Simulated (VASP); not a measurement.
# BiAs: structure and properties in VASP, part 2 of 6

What structure does BiAs take at this level, and what are its properties? The cell is invented: it takes the structure of a Materials Project entry for AsP (space group 160 there), with some of its atoms replaced by other elements, volume scaled by an estimate. It may not be a known or stable phase. Left out of this account: 1 further run (vcrelax: a spoilt try).

VASP 6.6.1, plane waves and PAW; the level of theory is named at each step.

So far, gap on the k-mesh (eV): step 2 (rough relaxation of the start cell) 0.516.

### 3. Relaxing cell and atoms (RPBE + D3(BJ))

Level of this step: RPBE with D3(BJ); plane waves and PAW (Bi_d, As); invented cell (VASP).

Properties are meant for the cell that this level of theory prefers, so cell and atoms are relaxed first (ISIF = 3) until forces and stress are small; EDIFFG sets the threshold.

File INCAR:

```
SYSTEM = BiAs
PREC = Accurate
ENCUT = 400
EDIFF = 1E-06
NELM = 100
ISMEAR = -1
SIGMA = 0.05
LREAL = .FALSE.
ALGO = Normal
GGA = RP
IVDW = 12
NBANDS = 16
LORBIT = 11
LWAVE = .FALSE.
LCHARG = .FALSE.
IBRION = 2
NSW = 60
ISIF = 3
EDIFFG = -0.01
```

File POSCAR:

```
BiAs
1.0
    1.9698103301      1.1372707500      3.2145936999
   -1.9698103301      1.1372707500      3.2145936999
    0.0000000000     -2.2745415000      3.2145936999
Bi As
1 1
Direct
    0.2489578895      0.2489578895      0.2489578895
    0.7510421105      0.7510421105      0.7510421105
```

File KPOINTS:

```
Automatic mesh
0
Gamma
8 8 8
0 0 0
```

Potentials, in the order of the species: Bi_d and As (PBE family, release 64).

Launch:

```
$ mpirun -np 1 vasp_std
```

What it wrote:

```text
[banner, memory and clock lines left out]
running    1 mpi-ranks, on    1 nodes
 distrk:  each k-point on    1 cores,    1 groups
 distr:  one band on    1 cores,    1 groups

 POSCAR found type information on POSCAR BiAs
 POSCAR found :  2 types and       2 ions
 [... a notice as in an earlier step ...]

 LDA part: xc-table for (Slater+PW92), standard interpolation
 POSCAR, INCAR and KPOINTS ok, starting setup
 FFT: planning ... GRIDC
 FFT: planning ... GRID_SOFT
 FFT: planning ... GRID
 WAVECAR not read
 entering main loop
       N       E                     dE             d eps       ncg     rms          rms(c)
DAV:   1     0.143846485557E+03    0.14385E+03   -0.93850E+03  2080   0.122E+03
DAV:   2     0.184608997955E+01   -0.14200E+03   -0.13904E+03  2328   0.328E+02
DAV:   3    -0.685197424356E+01   -0.86981E+01   -0.86288E+01  2688   0.835E+01
DAV:   4    -0.702363124045E+01   -0.17166E+00   -0.17163E+00  2608   0.130E+01
DAV:   5    -0.702875970625E+01   -0.51285E-02   -0.51283E-02  2776   0.197E+00    0.292E+00
DAV:   6    -0.688542863359E+01    0.14333E+00   -0.31907E-01  2928   0.411E+00    0.174E+00
DAV:   7    -0.687807468164E+01    0.73540E-02   -0.84206E-02  2688   0.153E+00    0.682E-01
DAV:   8    -0.687893272058E+01   -0.85804E-03   -0.82957E-03  2680   0.896E-01    0.126E-01
DAV:   9    -0.687899973692E+01   -0.67016E-04   -0.57856E-04  2768   0.229E-01    0.568E-02
DAV:  10    -0.687899133931E+01    0.83976E-05   -0.11982E-04  2800   0.879E-02    0.231E-02
DAV:  11    -0.687898954167E+01    0.17976E-05   -0.11175E-05  2912   0.285E-02    0.151E-02
DAV:  12    -0.687898516793E+01    0.43737E-05   -0.77608E-06  2472   0.234E-02    0.293E-03
DAV:  13    -0.687898516978E+01   -0.18513E-08   -0.22691E-07  1688   0.370E-03
   1 F= -.12598070E+02 E0= -.12595673E+02  d E =-.125981E+02
 curvature:   0.00 expect dE= 0.000E+00 dE for cont linesearch  0.000E+00
 trial: gam= 0.00000 g(F)=  0.167E-03 g(S)=  0.180E-05 ort = 0.000E+00 (trialstep = 0.100E+01)
 search vector abs. value=  0.169E-03
 bond charge predicted
       N       E                     dE             d eps       ncg     rms          rms(c)
DAV:   1    -0.688153655959E+01   -0.25514E-02   -0.30678E-02  2704   0.116E+00    0.287E-02
DAV:   2    -0.688162214933E+01   -0.85590E-04   -0.99170E-04  2448   0.268E-01    0.147E-02
DAV:   3    -0.688161944487E+01    0.27045E-05   -0.46390E-05  2960   0.722E-02    0.408E-03
DAV:   4    -0.688161928655E+01    0.15832E-06   -0.37006E-06  2120   0.210E-02
   2 F= -.12598219E+02 E0= -.12595803E+02  d E =-.148885E-03
[...]
3 F= -.12598429E+02 E0= -.12595983E+02  d E =-.358486E-03
[...]
4 F= -.12598438E+02 E0= -.12595991E+02  d E =-.367650E-03
[...]
5 F= -.12598470E+02 E0= -.12596005E+02  d E =-.321349E-04
[...]
6 F= -.12598485E+02 E0= -.12596026E+02  d E =-.470302E-04
 curvature:  -0.48 expect dE=-0.191E-04 dE for cont linesearch -0.649E-05
 ZBRENT: interpolating
 opt :   0.3755  next Energy=   -12.598490 (dE=-0.523E-04)
 bond charge predicted
       N       E                     dE             d eps       ncg     rms          rms(c)
DAV:   1    -0.688161855195E+01   -0.36138E-02   -0.19370E-03  2848   0.570E-01    0.339E-02
DAV:   2    -0.688159026191E+01    0.28290E-04   -0.10146E-04  2688   0.145E-01    0.143E-02
DAV:   3    -0.688158286970E+01    0.73922E-05   -0.34419E-05  2816   0.872E-02    0.246E-03
DAV:   4    -0.688158252354E+01    0.34617E-06   -0.11522E-06  1272   0.119E-02
   7 F= -.12598482E+02 E0= -.12596026E+02  d E =-.434012E-04
 curvature:  -0.39 expect dE=-0.503E-06 dE for cont linesearch -0.532E-09
 trial: gam= 0.06755 g(F)=  0.555E-06 g(S)=  0.749E-06 ort = 0.697E-06 (trialstep = 0.719E+00)
 search vector abs. value=  0.301E-05
 reached required accuracy - stopping structural energy minimisation
```

Elapsed: 97 s, on 1 MPI rank of Intel Xeon 6975P-C (Granite Rapids), shared host; peak memory 0.19 GiB.

From OUTCAR (step 3):

```text
  LATTYP: Found a trigonal (rhomboedric) cell.
 ALAT       =     3.9379120979
 COS(alpha) =     0.4995658569

The static configuration has the point symmetry C_3v.

 Found     65 irreducible k-points:

   k-points           NKPTS =     65   k-points in BZ     NKDIM =     65   number of bands    NBANDS=     16

   dimension x,y,z NGX =    28 NGY =   28 NGZ =   28
   dimension x,y,z NGXF=    56 NGYF=   56 NGZF=   56

   ENCUT  =  400.0 eV  29.40 Ry    5.42 a.u.   6.42  6.42  6.42*2*pi/ulx,y,z

   NELECT =      20.0000    total number of electrons

 Edisp (eV)   -5.72048

 E-fermi :   9.5876

 k-point     1 :       0.0000    0.0000    0.0000
  band No.  band energies     occupation
    ...
      6      -6.3211      2.00000
      7       4.3294      2.00000
      8       7.2528      2.00000
      9       7.2528      2.00000
     10       7.2569      2.00000
     11      13.8806      0.00000
     12      13.8816      0.00000
     13      13.8816      0.00000
     14      14.9566      0.00000
     15      14.9566      0.00000
    ...

 k-point     2 :       0.1250    0.0000    0.0000
  band No.  band energies     occupation
    ...
      6      -6.0980      2.00000
      7       3.1611      2.00000
      8       7.3090      2.00000
      9       7.3124      2.00000
     10       7.9815      2.00000
     11      12.8254      0.00000
     12      12.9037      0.00000
     13      12.9041      0.00000
     14      14.6974      0.00000
     15      15.3766      0.00000
    ...

 Edisp (eV)   -5.71690

  Total       0.00348     0.00348     0.00263    -0.00000     0.00000     0.00000
  in kB       0.12886     0.12886     0.09736    -0.00000     0.00000     0.00000
  external pressure =        0.12 kB  Pullay stress =        0.00 kB

  energy-cutoff  :      400.00
  volume of cell :       43.22
      direct lattice vectors                 reciprocal lattice vectors
     1.969781948  1.137254363  3.215724842     0.253835203  0.146551794  0.103657293
    -1.969781948  1.137254363  3.215724842    -0.253835203  0.146551794  0.103657293
     0.000000000 -2.274508727  3.215724842     0.000000000 -0.293103587  0.103657293

 POSITION                                       TOTAL-FORCE (eV/Angst)
 -----------------------------------------------------------------------------------
      0.00000      0.00000      2.41144         0.000000      0.000000      0.002398
      0.00000      0.00000      7.23574        -0.000000     -0.000000     -0.002398
 -----------------------------------------------------------------------------------
    total drift:                                0.000000     -0.000000      0.001808

  FREE ENERGIE OF THE ION-ELECTRON SYSTEM (eV)
  ---------------------------------------------------
  free  energy   TOTEN  =       -12.5984815488 eV

  energy  without entropy=      -12.5935699359  energy(sigma->0) =      -12.59602574

 total charge
# of ion       s       p       d       tot
------------------------------------------
    1        1.568   1.336   9.996  12.900
    2        1.273   1.539   0.050   2.863
--------------------------------------------------
tot          2.841   2.875  10.046  15.762

[... 2 parts as in an earlier step ...]

[... 7 further parts left out ...]
```

CONTCAR:

```
BiAs
   1.00000000000000
     1.9697819478071763    1.1372543634656154    3.2157248419873992
    -1.9697819478071763    1.1372543634656154    3.2157248419873992
     0.0000000000000000   -2.2745087269312307    3.2157248419873992
  Bi              As
     1     1
Direct
     0.2499630286964035    0.2499630286964035    0.2499630286964035
     0.7500369713035965    0.7500369713035965    0.7500369713035965
```

The k-mesh is coarse for a metal.

Step by step:

```tsv
step	energy less that of the first step (eV)	largest force (eV/Å)	pressure (GPa)	volume (Å³)
1	0.0000	0.0416	0.02	43.21
2	-0.0001	0.0313	-0.02	43.22
3	-0.0004	0.0086	-0.11	43.26
4	-0.0004	0.0036	-0.18	43.27
5	-0.0004	0.0029	0.12	43.16
6	-0.0004	0.0012	0.09	43.20
7	-0.0004	0.0024	0.01	43.22
```

```tsv
cell as run	before	after	change
a (Å)	3.938	3.939	+0.0 %
b (Å)	3.938	3.939	+0.0 %
c (Å)	3.938	3.939	+0.0 %
α (°)	60.03	60.01	-0.0 %
β (°)	60.03	60.01	-0.0 %
γ (°)	60.03	60.01	-0.0 %
volume (Å³/atom)	21.60	21.61	+0.0 %
```

The relaxed structure:

```xyz
2
Lattice="1.9698 1.1373 3.2157 -1.9698 1.1373 3.2157 0.0000 -2.2745 3.2157" Properties=species:S:1:pos:R:3 pbc="T T T"
Bi    0.0000    0.0000    2.4114
As    0.0000    0.0000    7.2357
```

This step gave:

```
irreducible k-points            : 65
free energy (TOTEN)             : -12.60 eV
energy at zero smearing         : -12.60 eV
Fermi energy                    : 9.588 eV
pressure                        : 0.01184 GPa
metallic                        : yes
SCF cycles over all ionic steps : 41
```

It ends with a largest force of 0.002 eV/Å and a pressure of 0.01 GPa.

### 4. Density, ELF and potential (RPBE + D3(BJ))

A single point on the relaxed cell gives a clean self-consistent state, with density, ELF and potential written out.

Changes to INCAR since step 3:

```diff
@@ -14,6 +14,5 @@
 LWAVE = .FALSE.
-LCHARG = .FALSE.
-IBRION = 2
-NSW = 60
-ISIF = 3
-EDIFFG = -0.01
+LCHARG = .TRUE.
+ISIF = 2
+LELF = .TRUE.
+LVHAR = .TRUE.
```

File POSCAR:

```
BiAs
1.0
    0.0000000000      2.7854282400      2.7854282400
    2.7854282400      0.0000000000      2.7854282400
    2.7854282400      2.7854282400      0.0000000000
Bi As
1 1
Direct
    0.0000000000      0.0000000000      0.0000000000
    0.5000000000      0.5000000000      0.5000000000
```

KPOINTS is that of step 3.

The cell reached was symmetrised within 0.01 Å before this step, which raises the operations from 6 to 48, which the run then keeps.

Launch:

```
$ mpirun -np 1 vasp_std
```

What it wrote:

```text
[... set-up lines as in an earlier step ...]
 entering main loop
       N       E                     dE             d eps       ncg     rms          rms(c)
DAV:   1     0.132243945011E+03    0.13224E+03   -0.89655E+03   944   0.117E+03
DAV:   2     0.611135564605E+00   -0.13163E+03   -0.12882E+03  1072   0.321E+02
DAV:   3    -0.688397931662E+01   -0.74951E+01   -0.74154E+01  1176   0.778E+01
DAV:   4    -0.702649877743E+01   -0.14252E+00   -0.14251E+00  1168   0.118E+01
DAV:   5    -0.703172153701E+01   -0.52228E-02   -0.52227E-02  1288   0.192E+00    0.292E+00
DAV:   6    -0.688812543209E+01    0.14360E+00   -0.31864E-01  1320   0.411E+00    0.174E+00
DAV:   7    -0.688070834481E+01    0.74171E-02   -0.83250E-02  1120   0.152E+00    0.691E-01
DAV:   8    -0.688155095133E+01   -0.84261E-03   -0.80636E-03  1240   0.892E-01    0.113E-01
DAV:   9    -0.688158820032E+01   -0.37249E-04   -0.60645E-04  1232   0.248E-01    0.591E-02
DAV:  10    -0.688158193596E+01    0.62644E-05   -0.11039E-04  1256   0.830E-02    0.250E-02
DAV:  11    -0.688158010613E+01    0.18298E-05   -0.10578E-05  1272   0.262E-02    0.175E-02
DAV:  12    -0.688157574725E+01    0.43589E-05   -0.92728E-06  1168   0.251E-02    0.308E-03
DAV:  13    -0.688157564704E+01    0.10021E-06   -0.34249E-07   768   0.448E-03
   1 F= -.12598474E+02 E0= -.12596020E+02  d E =-.490962E-02
```

The job ended after 13 s (1 MPI rank; peak memory 0.17 GiB).

From OUTCAR (step 4):

```text
  LATTYP: Found a face centered cubic cell.
 ALAT       =     5.5708564800

 Subroutine GETGRP returns: Found 48 space group operations
 (whereof 48 operations were pure point group operations)

The static configuration has the point symmetry O_h .

 Found     29 irreducible k-points:

   k-points           NKPTS =     29   k-points in BZ     NKDIM =     29   number of bands    NBANDS=     16

   NELECT =      20.0000    total number of electrons

 E-fermi :   9.5875

 k-point     1 :       0.0000    0.0000    0.0000
  band No.  band energies     occupation
    ...
      6      -6.3212      2.00000
      7       4.3292      2.00000
      8       7.2539      2.00000
      9       7.2539      2.00000
     10       7.2539      2.00000
     11      13.8812      0.00000
     12      13.8812      0.00000
     13      13.8812      0.00000
     14      14.9582      0.00000
     15      14.9582      0.00000
    ...

 k-point     2 :       0.1250    0.0000    0.0000
  band No.  band energies     occupation
    ...
      6      -6.0980      2.00000
      7       3.1612      2.00000
      8       7.3100      2.00000
      9       7.3100      2.00000
     10       7.9816      2.00000
     11      12.8250      0.00000
     12      12.9037      0.00000
     13      12.9037      0.00000
     14      14.6975      0.00000
     15      15.3783      0.00000
    ...

 Edisp (eV)   -5.71690

  Total      -0.01246    -0.01246    -0.01246     0.00000     0.00000    -0.00000
  in kB      -0.46206    -0.46206    -0.46206     0.00000     0.00000    -0.00000
  external pressure =       -0.46 kB  Pullay stress =        0.00 kB

  energy-cutoff  :      400.00
  volume of cell :       43.22
      direct lattice vectors                 reciprocal lattice vectors
     0.000000000  2.785428240  2.785428240    -0.179505612  0.179505612  0.179505612
     2.785428240  0.000000000  2.785428240     0.179505612 -0.179505612  0.179505612
     2.785428240  2.785428240  0.000000000     0.179505612  0.179505612 -0.179505612

 POSITION                                       TOTAL-FORCE (eV/Angst)
 -----------------------------------------------------------------------------------
      0.00000      0.00000      0.00000         0.000000      0.000000      0.000000
      2.78543      2.78543      2.78543         0.000000      0.000000     -0.000000
 -----------------------------------------------------------------------------------
    total drift:                               -0.000000      0.000000      0.000000

  FREE ENERGIE OF THE ION-ELECTRON SYSTEM (eV)
  ---------------------------------------------------
  free  energy   TOTEN  =       -12.5984744910 eV

  energy  without entropy=      -12.5935648698  energy(sigma->0) =      -12.59601968

 total charge
# of ion       s       p       d       tot
------------------------------------------
    1        1.568   1.336   9.996  12.899
    2        1.273   1.539   0.050   2.863
--------------------------------------------------
tot          2.841   2.875  10.046  15.762

[... 2 parts as in an earlier step ...]

[... 7 further parts left out ...]
```

This step gave:

* SCF cycles: 13
* irreducible k-points: 29
* symmetry operations: 48
* pressure: -0.04621 GPa

Valence electrons inside each PAW sphere by angular momentum. Sphere charges, by row:

```tsv
atom	s (e)	p (e)	d (e)	tot (e)
Bi1	1.568	1.336	9.996	12.9
As2	1.273	1.539	0.05	2.863
```

Electrostatic potential energy in the ac plane of the cell as run, not the conventional one, at fractional y = 0.000, with atoms of Bi within 0.2 Å of it. With pseudopotentials it is smooth inside the atoms' cores, unlike the true potential.

Ten even steps from '_' (-102 eV) to '@' (1 eV), each cell a mean:
```
____..++%%@@@@@@@@@@@@##--__
..__::==##@@@@@@@@@@@@%%**--
==--==++%%@@@@@@@@@@@@@@%%##
%%######%%@@@@@@@@@@@@@@@@@@
@@@@@@@@@@@@@@@@@@@@@@@@@@@@
@@@@@@@@@@@@@@@@@@@@@@@@@@@@
@@@@@@@@@@@@@@@@@@@@@@@@@@@@
@@@@@@@@@@@@@@@@@@@@@@@@@@@@
@@@@@@@@@@@@@@@@@@@@@@@@@@@@
@@@@@@@@@@@@@@@@@@@@%%%%##%%
**%%@@@@@@@@@@@@@@@@##++==++
--++%%@@@@@@@@@@@@@@##==::..
__..++%%@@@@@@@@@@@@##--____
____--**@@@@@@@@@@@@%%==..__
```
Columns run along a (3.9 Å; values clipped at the 3rd and 97th percentile), rows up along c (3.9 Å). Atoms in or near the plane, at fractional coordinates: Bi at (0.00, 0.00).

ELF in the ac plane of the cell as run, not the conventional one, at fractional y = 0.000, with atoms of Bi within 0.2 Å of it. It is the smooth field of the valence electrons, not physical close to the nuclei.

Values, 14 rows by 14 columns, each cell a mean:
```
0.35 0.25 0.32 0.51 0.47 0.29 0.19 0.13 0.14 0.23 0.36 0.51 0.44 0.26
0.28 0.25 0.35 0.51 0.50 0.33 0.23 0.16 0.15 0.19 0.28 0.41 0.52 0.44
0.50 0.46 0.49 0.54 0.49 0.34 0.26 0.20 0.19 0.19 0.22 0.29 0.41 0.51
0.47 0.52 0.53 0.51 0.42 0.31 0.25 0.20 0.21 0.22 0.21 0.22 0.28 0.36
0.30 0.35 0.39 0.37 0.32 0.26 0.21 0.18 0.20 0.22 0.22 0.19 0.19 0.23
0.17 0.22 0.26 0.27 0.25 0.20 0.15 0.14 0.16 0.20 0.21 0.19 0.15 0.14
0.12 0.15 0.19 0.22 0.21 0.17 0.13 0.12 0.14 0.18 0.20 0.20 0.16 0.13
0.14 0.13 0.16 0.19 0.21 0.18 0.15 0.13 0.15 0.21 0.25 0.26 0.23 0.19
0.23 0.18 0.17 0.20 0.22 0.21 0.18 0.17 0.20 0.26 0.31 0.34 0.33 0.29
0.38 0.30 0.23 0.21 0.21 0.22 0.21 0.21 0.25 0.32 0.42 0.49 0.50 0.47
0.52 0.45 0.33 0.25 0.21 0.20 0.19 0.22 0.27 0.37 0.51 0.54 0.51 0.51
0.41 0.51 0.47 0.33 0.23 0.17 0.16 0.19 0.26 0.39 0.53 0.49 0.35 0.32
0.28 0.33 0.51 0.45 0.30 0.18 0.13 0.15 0.22 0.35 0.52 0.46 0.25 0.25
0.62 0.28 0.41 0.52 0.38 0.23 0.14 0.12 0.17 0.30 0.47 0.50 0.28 0.35
```
Columns run along a (3.9 Å), rows up along c (3.9 Å). Atoms in or near the plane, at fractional coordinates: Bi at (0.00, 0.00).

Valence density in the ac plane of the cell as run, not the conventional one, at fractional y = 0.000, with atoms of Bi within 0.2 Å of it. It is the smooth field of the valence electrons, not physical close to the nuclei.

Ten steps, logarithmic in the rise over the least value, from '0' (0.10 × 1e0 e/Å³) to '9' (9.80 × 1e0 e/Å³), each cell a mean:
```
99863100012478
88764210001357
66653210000134
34443210000012
12222100000001
01111000000000
00000000000000
00000000001110
10000000012221
21000000123343
53210000124566
76420000124678
98631000124689
99752100013689
```
Columns run along a (3.9 Å), rows up along c (3.9 Å). Atoms in or near the plane, at fractional coordinates: Bi at (0.00, 0.00).

The pressure is -0.05 GPa and the largest force 0.000 eV/Å.

(Continued in part 3 of 6.)

[Lines on the potential files, build, host, timing and source positions are cut from VASP's logs without a mark.]

[Logs are printed without paths, hosts, clocks, repeated set-up lines and the standing remarks that a program may print on its own settings, such as how far it seeks lower states.]

[Hosts, paths, dates, database ids (printed as entryN), source tags and the programs' standing remarks are cut or masked in the printed files.]

[A measured line is paired with the nearest computed mode of its activity, which favours agreement.]

[In band tables of VASP the shares of atoms and orbitals are scaled to a sum of 1 inside the atoms' spheres.]
